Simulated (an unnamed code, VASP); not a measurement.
# Two plane-wave programs on ZrIn

```
Zr In
1.0
     3.14065    0.00000    0.00000
     0.00000    3.14065    0.00000
     0.00000    0.00000    4.45410
Zr In
1 1
Direct
  0.00000 0.00000 0.00000
  0.50000 0.50000 0.50000
```

Alike in both runs: task single point; functional PBEsol; k mesh 7 × 7 × 5; occupations gaussian, width 0.1 eV; no spin polarisation.

|  | VASP | unnamed code |
| --- | --- | --- |
| version | VASP 6.6.1 | unnamed code |
| potentials or method | VASP PAW PBE potentials, release 64 (Zr_sv, In_d), cutoff 500 eV | plane waves, PAW |
| valence electrons in the cell | 25 | 25 |

|  | VASP | unnamed code | unnamed code less VASP |
| --- | --- | --- | --- |
| gap on the k mesh at the Fermi level (eV) | none | none | - |
| pressure (GPa) | -3.1 | -3.2 | -0.06 |
| traceless stress, the component that is largest in VASP (GPa) | -0.64 | -0.64 | 0.000 |

VASP's potentials were made for PBE, not for PBEsol. A gap of «none» marks a metal or a gap that the smearing closes. With one functional, cell and mesh, what is left measures potentials, basis and numerics.
